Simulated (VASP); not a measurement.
# YTe (Fm-3m) in VASP: further runs

YTe is run at these levels: PBEsol; tasks: electric field gradients.

Program: VASP 6.6.1. These are calculated values, not measurements. Logs are shortened: lines on timing, memory, paths and dates and some standing lists are left out, and cuts for length are marked.

### Step 1. The cell of the first run

Symmetry: Fm-3m, No. 225, cubic system. Conventional cell: a = 6.075 Å, b = 6.075 Å, c = 6.075 Å, α = 90.00°, β = 90.00°, γ = 90.00°. Within 4.0 Å of Y (site symmetry m-3m) lie 6 Te at 3.04 Å. Within 4.0 Å of Te (site symmetry m-3m) lie 6 Y at 3.04 Å.

### Step 2. Electric field gradients, PBEsol (28.02 Å³/atom)

INCAR

```
PREC = Accurate
ENCUT = 520
EDIFF = 1E-8
ISMEAR = -1
SIGMA = 0.05
LREAL = F
LASPH = T
NELM = 100
ALGO = Normal
ISIF = 2
LWAVE = F
LCHARG = F
GGA = PS
LEFG = T
NBANDS = 16
```

KPOINTS

```
Automatic mesh
0
Gamma
  12 12 12
```

POSCAR

```
YTe
1.0
    0.0000000000      3.0373076162      3.0373076162
    3.0373076162      0.0000000000      3.0373076162
    3.0373076162      3.0373076162      0.0000000000
Y Te
1 1
Direct
    0.0000000000      0.0000000000      0.0000000000
    0.5000000000      0.5000000000      0.5000000000
```

Potentials or basis: VASP PAW PBE potentials, release 64 (Y_sv, Te).

On the command line:

```sh
$ cat potpaw_PBE.64/Y_sv/POTCAR potpaw_PBE.64/Te/POTCAR > POTCAR
$ mpirun -np 1 vasp_std > vasp.out
```

OUTCAR:

```text
PREC = Accurate
   ENCUT = 520
   EDIFF = 1E-8
   ISMEAR = -1
   LREAL = F
   LASPH = T
   NELM = 100
   ISIF = 2
   GGA = PS

 ion  position               nearest neighbor table
   1  0.000  0.000  0.000-   2 3.04   2 3.04   2 3.04   2 3.04   2 3.04   2 3.04
   2  0.500  0.500  0.500-   1 3.04   1 3.04   1 3.04   1 3.04   1 3.04   1 3.04

  LATTYP: Found a face centered cubic cell.
 ALAT       =     6.0746152324

  Lattice vectors:

 A1 = (   0.0000000000,   3.0373076162,   3.0373076162)
 A2 = (   3.0373076162,   0.0000000000,   3.0373076162)
 A3 = (   3.0373076162,   3.0373076162,   0.0000000000)

Analysis of symmetry for initial positions (statically):
=====================================================================
 Subroutine PRICEL returns:
 Original cell was already a primitive cell.

 Routine SETGRP: Setting up the symmetry group for a
 face centered cubic supercell.

 Subroutine GETGRP returns: Found 48 space group operations
 (whereof 48 operations were pure point group operations)
 out of a pool of 48 trial point group operations.

The static configuration has the point symmetry O_h .

Analysis of symmetry for dynamics (positions and initial velocities):
=====================================================================
 Subroutine PRICEL returns:
 Original cell was already a primitive cell.

 Routine SETGRP: Setting up the symmetry group for a
 face centered cubic supercell.

 Subroutine GETGRP returns: Found 48 space group operations
 (whereof 48 operations were pure point group operations)
 out of a pool of 48 trial point group operations.

The dynamic configuration has the point symmetry O_h .

 Subroutine INISYM returns: Found 48 space group operations
 (whereof 48 operations are pure point group operations),
 and found     1 'primitive' translations

----------------------------------------------------------------------------------------

                                     Primitive cell

  volume of cell :      56.0398

  direct lattice vectors                    reciprocal lattice vectors
     0.000000000  3.037307616  3.037307616    -0.164619480  0.164619480  0.164619480
     3.037307616  0.000000000  3.037307616     0.164619480 -0.164619480  0.164619480
     3.037307616  3.037307616  0.000000000     0.164619480  0.164619480 -0.164619480

  length of vectors
     4.295401624  4.295401624  4.295401624     0.285129303  0.285129303  0.285129303

  position of ions in fractional coordinates (direct lattice)
     0.000000000  0.000000000  0.000000000
     0.500000000  0.500000000  0.500000000

  ion indices of the primitive-cell ions
   primitive index   ion index
                 1           1
                 2           2

----------------------------------------------------------------------------------------

 KPOINTS: Automatic mesh

Automatic generation of k-mesh.
 Grid dimensions read from file:
 generate k-points for:   12   12   12

 Generating k-lattice:

  Cartesian coordinates                     Fractional coordinates (reciprocal lattice)
    -0.013718290  0.013718290  0.013718290     0.083333333  0.000000000  0.000000000
     0.013718290 -0.013718290  0.013718290     0.000000000  0.083333333  0.000000000
     0.013718290  0.013718290 -0.013718290     0.000000000  0.000000000  0.083333333

  Length of vectors
     0.023760775  0.023760775  0.023760775

  Shift w.r.t. Gamma in fractional coordinates (k-lattice)
     0.000000000  0.000000000  0.000000000

 Subroutine IBZKPT returns following result:
 ===========================================

 Found     72 irreducible k-points:

 Following reciprocal coordinates:
            Coordinates               Weight
  0.000000  0.000000  0.000000      1.000000
  0.083333  0.000000  0.000000      8.000000
  0.166667  0.000000  0.000000      8.000000
  0.250000  0.000000  0.000000      8.000000
  0.333333  0.000000  0.000000      8.000000
  0.416667  0.000000  0.000000      8.000000
[... 16 lines left out ...]
  0.500000  0.166667  0.000000     24.000000
 -0.416667  0.166667  0.000000     24.000000
 [... further k-points ...]
   k-points           NKPTS =     72   k-points in BZ     NKDIM =     72   number of bands    NBANDS=     16
   number of dos      NEDOS =    301   number of ions     NIONS =      2
   total plane-waves  NPLWV =  32768
   dimension x,y,z NGX =    32 NGY =   32 NGZ =   32
   dimension x,y,z NGXF=    64 NGYF=   64 NGZF=   64
   ions per type =               1   1
   NGX,Y,Z   is equivalent  to a cutoff of  12.39, 12.39, 12.39 a.u.
   NGXF,Y,Z  is equivalent  to a cutoff of  24.77, 24.77, 24.77 a.u.
 SYSTEM =  unknown system
   PREC   = accura    normal or accurate (medium, high low for compatibility)
   ISTART =      0    job   : 0-new  1-cont  2-samecut
   ICHARG =      2    charge: 1-file 2-atom 10-const
   ISPIN  =      1    spin polarized calculation?
   LNONCOLLINEAR =      F non collinear calculations
   LSORBIT =      F    spin-orbit coupling
   LASPH  =      T    aspherical Exc in radial PAW
   ENCUT  =  520.0 eV  38.22 Ry    6.18 a.u.   7.99  7.99  7.99*2*pi/ulx,y,z
   NELM   =    100;   NELMIN=  2; NELMDL= -5     # of ELM steps
   EDIFF  = 0.1E-07   stopping-criterion for ELM
   LREAL  =      F    real-space projection
   EDIFFG = 0.1E-06   stopping-criterion for IOM
   NSW    =      0    number of steps for IOM
   IBRION =     -1    ionic relax: 0-MD 1-quasi-New 2-CG
   NFREE  =      0    steps in history (QN), initial steepest desc. (CG)
   ISIF   =      2    stress and relaxation
   ISYM   =      2    0-nonsym 1-usesym 2-fastsym
   POTIM  = 0.5000    time-step for ionic-motion
   TEBEG  =    0.0;   TEEND  =   0.0 temperature during run
   PSTRESS=    0.0 pullay stress
   NELECT =      17.0000    total number of electrons
   NUPDOWN=      -1.0000    fix difference up-down
   EMIN   =  10.00;   EMAX   =-10.00  energy-range for DOS
   EFERMI =   0.00;   METHOD = LEGACY
   ISMEAR =    -1;   SIGMA  =   0.05  broadening in eV -4-tet -1-fermi 0-gaus
   EFERMI_NEDOS =   21; number of points for ismear=-14 and -15
   IALGO  =     38    algorithm
   IMIX   =      4    mixing-type and parameters
     AMIX     =   0.40;   BMIX     =  1.00
     AMIX_MAG =   1.60;   BMIX_MAG =  1.00
  volume/ion in A,a.u.               =      28.02       189.09
  Fermi-wavevector in a.u.,A,eV,Ry     =   1.099999  2.078697 16.463025  1.209998
  Thomas-Fermi vector in A             =   2.236403
   LORBIT       =      0    0 simple, 1 ext, 2 COOP (PROOUT), +10 PAW based schemes
   GGA     = PS    functional components
   LHFCALC =     F    Hartree Fock is set to
   AEXX    =    0.0000 exact exchange contribution
   IVDW    =     0    specifies the selected vdW correction
   LEPSILON=     F    determine dielectric tensor
   LRPA    =     F    only Hartree local field effects (RPA)
 non-spin polarized calculation
  energy-cutoff  :      520.00
  volume of cell :       56.04
 maximum number of plane-waves:      1540
   NGX = 15   NGY = 15   NGZ = 15

 number of electron      17.0000001 magnetization

 Free energy of the ion-electron system (eV)
  ---------------------------------------------------
  ext. energy  EPLUGINS =         0.00000000
  ---------------------------------------------------
  free energy    TOTEN  =       -13.09820299 eV

  energy without entropy =      -13.09153161  energy(sigma->0) =      -13.09486730

 E-fermi :   6.9742     XC(G=0): -10.0852

 val. band max:        6.8886620036   @ k =   0.5000   0.2500   0.0833
 cond. band min:       6.9870377837   @ k =   0.1667   0.0000   0.0000
 fundamental gap:      0.0983757801
 Fermi energy:         6.9742490576

 k-point     1 :       0.0000    0.0000    0.0000
  band No.  band energies     occupation
      1     -36.6819      2.00000
      2     -16.7033      2.00000
      3     -16.7033      2.00000
      4     -16.7033      2.00000
      5      -6.3314      2.00000
      6       4.7948      2.00000
[... 8 lines left out ...]
     15      12.1681      0.00000
     16      17.4137      0.00000

 k-point     2 :       0.0833    0.0000    0.0000
  band No.  band energies     occupation
      1     -36.6814      2.00000
      2     -16.7137      2.00000
      3     -16.7037      2.00000
      4     -16.7037      2.00000
      5      -6.2663      2.00000
      6       4.2482      2.00000
[... 8 lines left out ...]
     15      12.4163      0.00000
     16      16.1476      0.00000
[... 387 lines left out ...]
      5      -5.2407      2.00000
      6       0.9899      2.00000
[... 8 lines left out ...]
     15      12.6585      0.00000
     16      13.5115      0.00000

 k-point    24 :      -0.4167    0.1667    0.0000
  band No.  band energies     occupation
      1     -36.6739      2.00000
      2     -16.8368      2.00000
      3     -16.7354      2.00000
      4     -16.7148      2.00000
      5      -5.2033      2.00000
      6       0.9148      2.00000
[... 8 lines left out ...]
     15      13.1279      0.00000
     16      13.4963      0.00000

 [... further k-points ...]
[... 5 lines left out ...]
  --------------------------------------------------------------------------------------
  -------------------------------------------------------------------------------------
  Total        0.0778697      0.0778697      0.0778697     -0.0000000     -0.0000000      0.0000000
  in kB        2.2262953      2.2262953      2.2262953     -0.0000000     -0.0000000      0.0000000
  external PRESSURE =       2.2262953 kB  Pullay stress =       0.0000000 kB

 VOLUME and BASIS-vectors are now :
 -----------------------------------------------------------------------------
  energy-cutoff  :      520.00
  volume of cell :       56.04
      direct lattice vectors                 reciprocal lattice vectors
     0.000000000  3.037307616  3.037307616    -0.164619480  0.164619480  0.164619480
     3.037307616  0.000000000  3.037307616     0.164619480 -0.164619480  0.164619480
     3.037307616  3.037307616  0.000000000     0.164619480  0.164619480 -0.164619480

 POSITION                                       TOTAL-FORCE (eV/Angst)
 -----------------------------------------------------------------------------------
      0.00000      0.00000      0.00000        -0.000000      0.000000     -0.000000
      3.03731      3.03731      3.03731         0.000000     -0.000000      0.000000
 -----------------------------------------------------------------------------------
    total drift:                                0.000000     -0.000000     -0.000000

  FREE ENERGIE OF THE ION-ELECTRON SYSTEM (eV)
  ---------------------------------------------------
  free  energy   TOTEN  =       -13.0982029905 eV

  energy  without entropy=      -13.0915316139  energy(sigma->0) =      -13.09486730

 Electric field gradients (V/A^2)
---------------------------------------------------------------------
 ion       V_xx      V_yy      V_zz      V_xy      V_xz      V_yz
---------------------------------------------------------------------
   1      -0.000    -0.000     0.000     0.000     0.000     0.000
   2       0.000    -0.000    -0.000     0.000     0.000     0.000
---------------------------------------------------------------------

 Electric field gradients after diagonalization (V/A^2)
 (convention: |V_zz| > |V_xx| > |V_yy|)
----------------------------------------------------------------------
 ion       V_xx      V_yy      V_zz     asymmetry (V_yy - V_xx)/ V_zz
----------------------------------------------------------------------
   1      -0.000    -0.000     0.000       0.000
   2      -0.000    -0.000     0.000       0.000
----------------------------------------------------------------------

           NMR quadrupolar parameters

 Cq : quadrupolar parameter    Cq=e*Q*V_zz/h
 eta: asymmetry parameters     (V_yy - V_xx)/ V_zz
 Q  : nuclear electric quadrupole moment in mb (millibarn)
----------------------------------------------------------------------
 ion       Cq(MHz)       eta       Q (mb)
----------------------------------------------------------------------
   1       0.000       0.000       1.000
   2       0.000       0.000       1.000
----------------------------------------------------------------------
```

Run time: 1.7 min. Hardware: 1 thread of Intel Xeon 8259CL, shared host; peak memory 0.24 GiB.

Results:

| Item | Value |
| --- | --- |
| Free energy | -13.0982 eV |
| Pressure | 0.2 GPa |
| Band gap on the k mesh | zero (an odd number of electrons rules out a gap without spin polarisation) |
| Largest electric field gradient by atom | under 0.05 V/Å² on every atom |

Caveat: the PAW data sets were made with another functional, which shifts forces and pressure a little; spin-orbit coupling is left out, which moves the levels of the heavy elements.

### Step 3. Electric field gradients, PBEsol (28.02 Å³/atom)

INCAR

```
SYSTEM = YTe
ALGO = Normal
EDIFF = 1E-8
ENCUT = 520
GGA = PS
ISIF = 2
ISMEAR = -1
LASPH = .TRUE.
LCHARG = .FALSE.
LEFG = .TRUE.
LREAL = .FALSE.
LWAVE = .FALSE.
NBANDS = 16
NELM = 60
PREC = Accurate
SIGMA = 0.05
```

KPOINTS

```
k-points
0
G
  12 12 12
  0 0 0
```

POSCAR is that of step 2.

Potentials or basis: VASP PAW PBE potentials, release 64 (Y_sv, Te).

On the command line:

```sh
$ cat potpaw_PBE.64/Y_sv/POTCAR potpaw_PBE.64/Te/POTCAR > POTCAR
$ mpirun -np 1 vasp_std > vasp.out
```

OUTCAR:

```text
SYSTEM = YTe
   EDIFF = 1E-8
   ENCUT = 520
   GGA = PS
   ISIF = 2
   ISMEAR = -1
   LASPH = .TRUE.
   LREAL = .FALSE.
   NELM = 60
   PREC = Accurate

 ion  position               nearest neighbor table
   1  0.000  0.000  0.000-   2 3.04   2 3.04   2 3.04   2 3.04   2 3.04   2 3.04
   2  0.500  0.500  0.500-   1 3.04   1 3.04   1 3.04   1 3.04   1 3.04   1 3.04

  LATTYP: Found a face centered cubic cell.
 ALAT       =     6.0746152324

  Lattice vectors:

 A1 = (   0.0000000000,   3.0373076162,   3.0373076162)
 A2 = (   3.0373076162,   0.0000000000,   3.0373076162)
 A3 = (   3.0373076162,   3.0373076162,   0.0000000000)

Analysis of symmetry for initial positions (statically):
=====================================================================
 Subroutine PRICEL returns:
 Original cell was already a primitive cell.

 Routine SETGRP: Setting up the symmetry group for a
 face centered cubic supercell.

 Subroutine GETGRP returns: Found 48 space group operations
 (whereof 48 operations were pure point group operations)
 out of a pool of 48 trial point group operations.

The static configuration has the point symmetry O_h .

Analysis of symmetry for dynamics (positions and initial velocities):
=====================================================================
 Subroutine PRICEL returns:
 Original cell was already a primitive cell.

 Routine SETGRP: Setting up the symmetry group for a
 face centered cubic supercell.

 Subroutine GETGRP returns: Found 48 space group operations
 (whereof 48 operations were pure point group operations)
 out of a pool of 48 trial point group operations.

The dynamic configuration has the point symmetry O_h .

[... 150 lines left out ...]
 Fermi energy:         6.9742490576

 k-point     1 :       0.0000    0.0000    0.0000
  band No.  band energies     occupation
      1     -36.6819      2.00000
      2     -16.7033      2.00000
      3     -16.7033      2.00000
      4     -16.7033      2.00000
      5      -6.3314      2.00000
      6       4.7948      2.00000
[... 433 lines left out ...]
      3     -16.7354      2.00000
      4     -16.7148      2.00000
      5      -5.2033      2.00000
      6       0.9148      2.00000
[... 8 lines left out ...]
     15      13.1279      0.00000
     16      13.4963      0.00000

 [... further k-points ...]
[... 5 lines left out ...]
  --------------------------------------------------------------------------------------
  -------------------------------------------------------------------------------------
  Total        0.0778697      0.0778697      0.0778697     -0.0000000     -0.0000000      0.0000000
  in kB        2.2262953      2.2262953      2.2262953     -0.0000000     -0.0000000      0.0000000
  external PRESSURE =       2.2262953 kB  Pullay stress =       0.0000000 kB

 VOLUME and BASIS-vectors are now :
 -----------------------------------------------------------------------------
  energy-cutoff  :      520.00
  volume of cell :       56.04
      direct lattice vectors                 reciprocal lattice vectors
     0.000000000  3.037307616  3.037307616    -0.164619480  0.164619480  0.164619480
     3.037307616  0.000000000  3.037307616     0.164619480 -0.164619480  0.164619480
     3.037307616  3.037307616  0.000000000     0.164619480  0.164619480 -0.164619480

 POSITION                                       TOTAL-FORCE (eV/Angst)
 -----------------------------------------------------------------------------------
      0.00000      0.00000      0.00000        -0.000000      0.000000     -0.000000
      3.03731      3.03731      3.03731         0.000000     -0.000000      0.000000
 -----------------------------------------------------------------------------------
    total drift:                                0.000000     -0.000000     -0.000000

  FREE ENERGIE OF THE ION-ELECTRON SYSTEM (eV)
  ---------------------------------------------------
  free  energy   TOTEN  =       -13.0982029905 eV

  energy  without entropy=      -13.0915316139  energy(sigma->0) =      -13.09486730

 Electric field gradients (V/A^2)
---------------------------------------------------------------------
 ion       V_xx      V_yy      V_zz      V_xy      V_xz      V_yz
---------------------------------------------------------------------
   1      -0.000    -0.000     0.000     0.000     0.000     0.000
   2       0.000    -0.000    -0.000     0.000     0.000     0.000
---------------------------------------------------------------------

 Electric field gradients after diagonalization (V/A^2)
 (convention: |V_zz| > |V_xx| > |V_yy|)
----------------------------------------------------------------------
 ion       V_xx      V_yy      V_zz     asymmetry (V_yy - V_xx)/ V_zz
----------------------------------------------------------------------
   1      -0.000    -0.000     0.000       0.000
   2      -0.000    -0.000     0.000       0.000
----------------------------------------------------------------------

           NMR quadrupolar parameters

 Cq : quadrupolar parameter    Cq=e*Q*V_zz/h
 eta: asymmetry parameters     (V_yy - V_xx)/ V_zz
 Q  : nuclear electric quadrupole moment in mb (millibarn)
----------------------------------------------------------------------
 ion       Cq(MHz)       eta       Q (mb)
----------------------------------------------------------------------
   1       0.000       0.000       1.000
   2       0.000       0.000       1.000
----------------------------------------------------------------------
```

Run time: 1.8 min. Hardware: 1 thread of Intel Xeon 8259CL, shared host; peak memory 0.24 GiB.

Results:

```
Free energy                             : -13.0982 eV
Pressure                                : 0.2 GPa
Band gap on the k mesh                  : zero (an odd number of electrons rules out a gap without spin polarisation)
Largest electric field gradient by atom : under 0.05 V/Å² on every atom
```

Caveat: the PAW data sets were made with another functional, which shifts forces and pressure a little; spin-orbit coupling is left out, which moves the levels of the heavy elements.

(Continued in part 2 of 3.)

The gap in the log of VASP goes by the Fermi energy; the results here count the filled bands.